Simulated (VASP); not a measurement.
# NaSe (P6_3/mmc) in VASP: single point with PBEsol

Aim: the single point of NaSe with PBEsol.

All numbers are computed with VASP 6.6.1; they aren't measurements. Logs are shortened: lines on timing, memory, paths and dates and some standing lists are left out, and cuts for length are marked.

## Step 1: The cell of the first run

The structure is hexagonal, space group P6_3/mmc (No. 194). The conventional cell has a = 4.659 Å, b = 4.659 Å, c = 10.534 Å, α = 90.00°, β = 90.00°, γ = 120.00°. Within 4.0 Å of Na (site symmetry -3m) lie 6 Se at 3.04 Å and 6 Na at 3.76 Å. Within 4.1 Å of Na (site symmetry -6m2) lie 8 Se at 2.96 to 4.04 Å and 6 Na at 3.76 Å. Se (site symmetry 3m) has 1 Se at 2.45 Å and 6 Na at 2.96 to 3.04 Å within 3.2 Å.

## Step 2: Single point, PBEsol

File INCAR:

```
PREC     = Accurate       # precision mode
ENCUT    = 520            # plane-wave cutoff, eV
EDIFF    = 1E-6           # SCF threshold, eV
ISMEAR   = 0              # smearing method
SIGMA    = 0.02           # smearing width, eV
LREAL    = F              # projectors in reciprocal space
LASPH    = T              # aspherical terms in the spheres
NELM     = 80             # most SCF steps
ALGO     = Normal         # electronic algorithm
ISIF     = 2              # what is computed and relaxed
LWAVE    = F              # write WAVECAR
LCHARG   = F              # write CHGCAR
GGA      = PS             # functional
NBANDS   = 36             # bands
```

File KPOINTS:

```
regular mesh
0
Gamma
  12 12 4
```

File POSCAR:

```
NaSe
1.0
    4.6588581575      0.0000000000      0.0000000000
   -2.3294290788      4.0346895170      0.0000000000
    0.0000000000      0.0000000000     10.5335469891
Na Se
4 4
Direct
    0.0000000000      0.0000000000      0.0000000000
    0.0000000000      0.0000000000      0.5000000000
    0.3333333333      0.6666666667      0.2500000000
    0.6666666667      0.3333333333      0.7500000000
    0.3333333333      0.6666666667      0.6335922933
    0.6666666667      0.3333333333      0.1335922933
    0.6666666667      0.3333333333      0.3664077067
    0.3333333333      0.6666666667      0.8664077067
```

Potentials or basis: VASP PAW PBE potentials, release 64 (Na_pv, Se).

Launch:

```bash
$ cat potpaw_PBE.64/Na_pv/POTCAR potpaw_PBE.64/Se/POTCAR > POTCAR
$ mpirun -np 1 vasp_std > vasp.out
```

OUTCAR:

```text
PREC = Accurate
   ENCUT = 520
   EDIFF = 1E-6
   ISMEAR = 0
   LREAL = F
   LASPH = T
   NELM = 80
   ISIF = 2
   GGA = PS

 ion  position               nearest neighbor table
   1  0.000  0.000  0.000-
   2  0.000  0.000  0.500-
   3  0.333  0.667  0.250-
   4  0.667  0.333  0.750-
   5  0.333  0.667  0.634-   8 2.45
   6  0.667  0.333  0.134-   7 2.45
   7  0.667  0.333  0.366-   6 2.45
   8  0.333  0.667  0.866-   5 2.45

  LATTYP: Found a hexagonal cell.
 ALAT       =     4.6588581575
 C/A-ratio  =     2.2609718161

  Lattice vectors:

 A1 = (   4.6588581575,   0.0000000000,   0.0000000000)
 A2 = (  -2.3294290788,   4.0346895170,   0.0000000000)
 A3 = (   0.0000000000,   0.0000000000,  10.5335469891)

Analysis of symmetry for initial positions (statically):
=====================================================================
 Subroutine PRICEL returns:
 Original cell was already a primitive cell.

 Routine SETGRP: Setting up the symmetry group for a
 hexagonal supercell.

 Subroutine GETGRP returns: Found 24 space group operations
 (whereof 12 operations were pure point group operations)
 out of a pool of 24 trial point group operations.

The static configuration has the point symmetry D_3d.
 The point group associated with its full space group is D_6h.

Analysis of symmetry for dynamics (positions and initial velocities):
=====================================================================
 Subroutine PRICEL returns:
 Original cell was already a primitive cell.

 Routine SETGRP: Setting up the symmetry group for a
 hexagonal supercell.

 Subroutine GETGRP returns: Found 24 space group operations
 (whereof 12 operations were pure point group operations)
 out of a pool of 24 trial point group operations.

The dynamic configuration has the point symmetry D_3d.
 The point group associated with its full space group is D_6h.

 Subroutine INISYM returns: Found 24 space group operations
 (whereof 12 operations are pure point group operations),
 and found     1 'primitive' translations

----------------------------------------------------------------------------------------

                                     Primitive cell

[... 103 lines left out ...]
   LREAL  =      F    real-space projection
   EDIFFG = 0.1E-04   stopping-criterion for IOM
   NSW    =      0    number of steps for IOM
   IBRION =     -1    ionic relax: 0-MD 1-quasi-New 2-CG
   NFREE  =      0    steps in history (QN), initial steepest desc. (CG)
   ISIF   =      2    stress and relaxation
   ISYM   =      2    0-nonsym 1-usesym 2-fastsym
   POTIM  = 0.5000    time-step for ionic-motion
   TEBEG  =    0.0;   TEEND  =   0.0 temperature during run
   PSTRESS=    0.0 pullay stress
   NELECT =      52.0000    total number of electrons
   NUPDOWN=      -1.0000    fix difference up-down
   EMIN   =  10.00;   EMAX   =-10.00  energy-range for DOS
   EFERMI =   0.00;   METHOD = LEGACY
   ISMEAR =     0;   SIGMA  =   0.02  broadening in eV -4-tet -1-fermi 0-gaus
   EFERMI_NEDOS =   21; number of points for ismear=-14 and -15
   IALGO  =     38    algorithm
   IMIX   =      4    mixing-type and parameters
     AMIX     =   0.40;   BMIX     =  1.00
     AMIX_MAG =   1.60;   BMIX_MAG =  1.00
  volume/ion in A,a.u.               =      24.75       167.02
  Fermi-wavevector in a.u.,A,eV,Ry     =   1.048386  1.981162 14.954342  1.099113
  Thomas-Fermi vector in A             =   2.183305
   LORBIT       =      0    0 simple, 1 ext, 2 COOP (PROOUT), +10 PAW based schemes
   GGA     = PS    functional components
   LHFCALC =     F    Hartree Fock is set to
   AEXX    =    0.0000 exact exchange contribution
   IVDW    =     0    specifies the selected vdW correction
   LEPSILON=     F    determine dielectric tensor
   LRPA    =     F    only Hartree local field effects (RPA)
 non-spin polarized calculation
 Gauss-broadening in eV      SIGMA  =   0.02
  energy-cutoff  :      520.00
  volume of cell :      198.00
 maximum number of plane-waves:      5355
 NGX is ok and might be reduce to    36
   NGX = 17   NGY = 17   NGZ = 39

 number of electron      51.9999983 magnetization

 Free energy of the ion-electron system (eV)
  ---------------------------------------------------
  ext. energy  EPLUGINS =         0.00000000
  ---------------------------------------------------
  free energy    TOTEN  =       -27.43132981 eV

  energy without entropy =      -27.43132981  energy(sigma->0) =      -27.43132981

 E-fermi :   1.7021     XC(G=0):  -8.4149

 val. band max:        1.5601448970   @ k =   0.0833  -0.0000   0.0000
 cond. band min:       2.0103485686   @ k =   0.0000   0.0000   0.0000
 fundamental gap:      0.4502036716
 Fermi energy:         1.7021243815

 k-point     1 :       0.0000    0.0000    0.0000
  band No.  band energies     occupation
      1     -21.6879      2.00000
      2     -21.6879      2.00000
      3     -21.6878      2.00000
      4     -21.6878      2.00000
      5     -21.6815      2.00000
      6     -21.6801      2.00000
[... 925 lines left out ...]
     35       8.0382      0.00000
     36       8.6243      0.00000

 [... further k-points ...]

------------------------ aborting loop because EDIFF is reached ----------------------------------------

  FORCE on cell =-STRESS in cart. coord.  units (eV):
  Direction    XX          YY          ZZ          XY          YZ          ZX
  --------------------------------------------------------------------------------------
  -------------------------------------------------------------------------------------
  Total        0.0863288      0.0863288      0.2171210     -0.0000000     -0.0000000      0.0000000
  in kB        0.6985572      0.6985572      1.7569049     -0.0000000     -0.0000000      0.0000000
  external PRESSURE =       1.0513398 kB  Pullay stress =       0.0000000 kB

 VOLUME and BASIS-vectors are now :
 -----------------------------------------------------------------------------
  energy-cutoff  :      520.00
  volume of cell :      198.00
      direct lattice vectors                 reciprocal lattice vectors
     4.658858158  0.000000000  0.000000000     0.214644869  0.123925273  0.000000000
    -2.329429079  4.034689517  0.000000000     0.000000000  0.247850546  0.000000000
     0.000000000  0.000000000 10.533546989     0.000000000  0.000000000  0.094934783

 POSITION                                       TOTAL-FORCE (eV/Angst)
 -----------------------------------------------------------------------------------
      0.00000      0.00000      0.00000         0.000000     -0.000000      0.000000
      0.00000      0.00000      5.26677         0.000000     -0.000000      0.000000
     -0.00000      2.68979      2.63339         0.000000     -0.000000     -0.000000
      2.32943      1.34490      7.90016        -0.000000      0.000000      0.000000
     -0.00000      2.68979      6.67397         0.000000     -0.000000     -0.031300
      2.32943      1.34490      1.40720        -0.000000     -0.000000     -0.031300
      2.32943      1.34490      3.85957        -0.000000      0.000000      0.031300
     -0.00000      2.68979      9.12635         0.000000     -0.000000      0.031300
 -----------------------------------------------------------------------------------
    total drift:                                0.000000      0.000000      0.000000

  FREE ENERGIE OF THE ION-ELECTRON SYSTEM (eV)
  ---------------------------------------------------
  free  energy   TOTEN  =       -27.4313298106 eV

  energy  without entropy=      -27.4313298106  energy(sigma->0) =      -27.43132981
```

stdout:

```text
POSCAR found type information on POSCAR NaSe
 POSCAR found :  2 types and       8 ions
 scaLAPACK will be used
 -----------------------------------------------------------------------------
|                                                                             |
|                                                                             |
|     You enforced a specific xc type in the INCAR file but a different       |
|     I HOPE YOU KNOW WHAT YOU ARE DOING!                                     |
|                                                                             |
 -----------------------------------------------------------------------------

 LDA part: xc-table for (Slater+PW92), standard interpolation
 POSCAR, INCAR and KPOINTS ok, starting setup
 FFT: planning ... GRIDC
 FFT: planning ... GRID_SOFT
 FFT: planning ... GRID
 WAVECAR not read
 entering main loop
```

Run time: 4.6 min. Hardware: 1 thread of AMD EPYC 7R13 (Zen 3), shared host; peak memory 0.47 GiB.

Results:

| Quantity | Value |
| --- | --- |
| Free energy | -27.4313 eV |
| Pressure | 0.1 GPa |
| Largest force | 0.031 eV/Å |
| Band gap on the k mesh | 0.45 eV |

Forces in eV/Å, atoms in the order of the input:
```
Na   0.000  0.000  0.000
Na   0.000  0.000  0.000
Na   0.000  0.000  0.000
Na   0.000  0.000  0.000
Se   0.000  0.000 -0.031
Se   0.000  0.000 -0.031
Se   0.000  0.000  0.031
Se   0.000  0.000  0.031
```

Levels at points of the mesh, in eV from the valence-band top:
| k point | band 24 | band 25 | band 26 | band 27 | band 28 | band 29 |
| --- | --- | --- | --- | --- | --- | --- |
| (0.00, 0.00, 0.00) | -0.60 | 0.00 | 0.00 | 0.45 | 2.06 | 2.23 |
| (0.50, 0.00, 0.00) | -1.32 | -1.05 | -0.09 | 1.70 | 2.17 | 3.19 |
| (0.00, 0.00, 0.50) | -0.28 | -0.28 | -0.28 | 1.16 | 1.16 | 2.89 |
| (0.50, 0.00, 0.50) | -1.25 | -0.53 | -0.53 | 1.55 | 1.55 | 3.68 |

Caveat: semilocal functionals underestimate gaps, and a narrow one can read as zero; the PAW data sets were made with another functional, which shifts forces and pressure a little.
